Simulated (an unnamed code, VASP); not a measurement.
# Be2C: VASP beside the unnamed code, part 2 of 2

One calculation is typed for both programs; each brings its own data sets and cutoff. How far apart do they land?  The cell comes out of the VASP series on this material, whose earlier steps may have relaxed, scaled or displaced it; both programs get it as it stands.

VASP 6.6.1 and the unnamed code.

So far. Step 4 (Side by side): The walks stopped with -0.01 GPa left in the unnamed code and 0.07 GPa in VASP; each walk ends within a tolerance, so the volume difference is uncertain by about these residues over the bulk modulus, most in soft cells.

## 5. The unnamed code: relaxation of cell and atoms, PBEsol with D3(BJ)

Level of this step: the unnamed code beside VASP: Kohn-Sham DFT, plane waves, PBEsol with D3(BJ) (unnamed code).

The relaxed volume is the usual yardstick between codes: its relative difference is about their pressure difference at one cell divided by the bulk modulus. The cell compared in this pair holds 19.54 Å³, against 19.49 Å³ for the pair before.

The cell comes out of the VASP series on this material, whose earlier steps may have relaxed, scaled or displaced it; both programs get it as it stands.

The input, input.yaml:

```yaml
crystal:
  lattice:
    - [0.0, 2.1377646373, 2.1377646373]
    - [2.1377646373, 0.0, 2.1377646373]
    - [2.1377646373, 2.1377646373, 0.0]
  atoms:
    - { symbol: C, position: [0.0, 0.0, 0.0] }
    - { symbol: Be, position: [0.75, 0.75, 0.75] }
    - { symbol: Be, position: [0.25, 0.25, 0.25] }
hamiltonian:
  xc: pbesol
  pseudopotentials: { kind: paw }
  dispersion: d3bj
kpoints:
  mp_grid: { grid: [8, 8, 8] }
scf:
  occupations: { method: gaussian, width: 0.03 }
relax:
  f_tol: 0.01
  max_steps: 60
  cell: { stress_tol: 0.05 }
output:
  forces: true
  stress: true
```

Run with:

```
$ dft run input.yaml --threads 4 --pin off --max-ram 9216MiB --backend cpu --events-out ev --progress --plain --runs-dir out
```

Numbers of over 12 decimals in the logs are rounded to 6 here.

What it wrote:

```text
[...]
Crystal: 3 atoms, lattice volume = 19.539 Å³
Basis set: ecut = 420 eV, 387 PW (Γ), exchange–correlation on 48×48×48 points (8 copies of the dense FFT grid, shifted against one another)
Bands: 8, of which v1, the nominal top of the filled ones, is band 4 counted from 1 (3 counted from 0)
Symmetry: 48 space group operations
[...]
k-points: 29 of 512
[...]
-0.000000      -0.000000      -0.005846
  P = ⅓ Tr σ = -0.0058 GPa (-0.058 kbar)
--- Relaxed structure (3 steps of the walk, 3 accepted, 1 SCFs on fresh bases) ---
[...]
cell:  # Å, volume = 19.4763 Å³
    - [0, 2.135463, 2.135463]
    - [2.135463, 0, 2.135463]
    - [2.135463, 2.135463, 0]
  atoms:
    - { symbol: C, position: [0, 0, 0] }
    - { symbol: Be, position: [0.75, 0.75, 0.75] }
    - { symbol: Be, position: [0.25, 0.25, 0.25] }
[key lines of the parts left out:]
SCF converged after 5 iterations
Free energy (F): -428.879559 eV
Fermi energy:    10.565056 eV
```

It took 2.7 s on 4 threads of Intel Xeon Platinum 8375C at 2.90GHz (Ice Lake), shared host; peak memory 0.42 GiB.

## 6. VASP: relaxation of cell and atoms, PBEsol with D3(BJ)

The same cell, functional, mesh and smearing now go to VASP, with its own data sets and cutoff.

The input, INCAR:

```
SYSTEM = Be2C
PREC = Accurate
ENCUT = 520
EDIFF = 1E-06
NELM = 100
ISMEAR = 0
SIGMA = 0.03
LREAL = .FALSE.
ALGO = Normal
GGA = PS
IVDW = 12
NBANDS = 10
LORBIT = 11
LWAVE = .FALSE.
LCHARG = .FALSE.
KPAR = 4
IBRION = 2
NSW = 50
ISIF = 3
EDIFFG = -0.006
```

The input, POSCAR:

```
Be2C
1.0
    0.0000000000      2.1377646373      2.1377646373
    2.1377646373      0.0000000000      2.1377646373
    2.1377646373      2.1377646373      0.0000000000
C Be
1 2
Direct
    0.0000000000      0.0000000000      0.0000000000
    0.7500000000      0.7500000000      0.7500000000
    0.2500000000      0.2500000000      0.2500000000
```

The input, KPOINTS:

```
Automatic mesh
0
Gamma
8 8 8
0 0 0
```

The projector-augmented-wave data sets are C and Be (PBE family, release 64).

Run with:

```
$ mpirun -np 4 vasp_std
```

What it wrote:

```text
[banner, memory and clock lines left out]
running    4 mpi-ranks, on    1 nodes
[...]
|                                                                             |
|               ----> ADVICE to this user running VASP <----                  |
|                                                                             |
|     You enforced a specific xc type in the INCAR file but a different       |
|     [... a line on the potential file left out ...]
|     I HOPE YOU KNOW WHAT YOU ARE DOING!                                     |
|                                                                             |

 LDA part: xc-table for (Slater+PW92), standard interpolation
 POSCAR, INCAR and KPOINTS ok, starting setup
[...]
entering main loop
       N       E                     dE             d eps       ncg     rms          rms(c)
DAV:   1     0.346869356797E+01    0.34687E+01   -0.41982E+03   580   0.746E+02
DAV:   2    -0.188637754074E+02   -0.22332E+02   -0.21510E+02   820   0.131E+02
DAV:   3    -0.194818553698E+02   -0.61808E+00   -0.61625E+00   784   0.173E+01
DAV:   4    -0.194840910358E+02   -0.22357E-02   -0.22348E-02   718   0.116E+00
[...]
DAV:   9    -0.184011374795E+02    0.17748E-03   -0.41317E-04   712   0.128E-01    0.114E-01
DAV:  10    -0.184011415633E+02   -0.40838E-05   -0.10739E-04   696   0.690E-02    0.760E-03
DAV:  11    -0.184011408597E+02    0.70367E-06   -0.63382E-06   650   0.153E-02
   1 F= -.19119814E+02 E0= -.19119814E+02  d E =-.191198E+02
[...]
reached required accuracy - stopping structural energy minimisation
```

Parts of OUTCAR (step 6):

```text
 Edisp (eV)   -0.71867

  Total       0.00629     0.00629     0.00629     0.00000     0.00000     0.00000
  in kB       0.51597     0.51597     0.51597     0.00000     0.00000     0.00000
  external pressure =        0.52 kB  Pullay stress =        0.00 kB

 POSITION                                       TOTAL-FORCE (eV/Angst)
 -----------------------------------------------------------------------------------
      0.00000      0.00000      0.00000         0.000000      0.000000      0.000000
      3.20665      3.20665      3.20665         0.000000      0.000000      0.000000
      1.06888      1.06888      1.06888        -0.000000     -0.000000     -0.000000
 -----------------------------------------------------------------------------------
    total drift:                               -0.000000     -0.000000      0.000000

  FREE ENERGIE OF THE ION-ELECTRON SYSTEM (eV)
  ---------------------------------------------------
  free  energy   TOTEN  =       -19.1198136791 eV

  energy  without entropy=      -19.1198136791  energy(sigma->0) =      -19.11981368

[... 2 parts as in an earlier step ...]

[... 2 further parts left out ...]
[key lines of the parts left out:]
E-fermi :   8.2267
```

## 7. Side by side

What differs besides the data sets and the points named for the pairs above, as far as they apply: the unnamed code makes its cores anew for this functional, VASP keeps those of its PBE data sets; VASP leaves aspherical gradient terms in its spheres out (LASPH is not set), the unnamed code keeps them. Total energies have different zeros and are not compared.

Compared:

```csv
quantity,unnamed code,VASP,difference
volume (Å³),19.48,19.54,-0.32 %
"edge a after relaxation, in the typed setting (Å)",3.020,3.023,-0.11 %
```

The walks stopped with -0.01 GPa left in the unnamed code and 0.05 GPa in VASP; each walk ends within a tolerance, so the volume difference is uncertain by about these residues over the bulk modulus, most in soft cells.

## 8. Summary of results

| Quantity | Value |
| --- | --- |
| difference in volume (relaxation of cell and atoms, LDA) | -0.26 % |
| difference in volume (relaxation of cell and atoms, PBEsol with D3(BJ)) | -0.32 % |

**Reading.** The difference in volume is -0.32 % (relaxation of cell and atoms, PBEsol with D3(BJ)), within the 1.2 % picked in this series as the mark of a large difference, as far as the stopping tolerances let one tell. Differences of this kind measure data sets and numerical settings, not the functional's error against experiment.

[Lines on the potential files, build, host, timing and source positions are cut from VASP's logs without a mark.]

[Logs are printed without paths, hosts, clocks, repeated set-up lines and the standing remarks that a program may print on its own settings, such as how far it seeks lower states.]

[Hosts, paths, dates, database ids (printed as entryN), source tags and the programs' standing remarks are cut or masked in the printed files.]
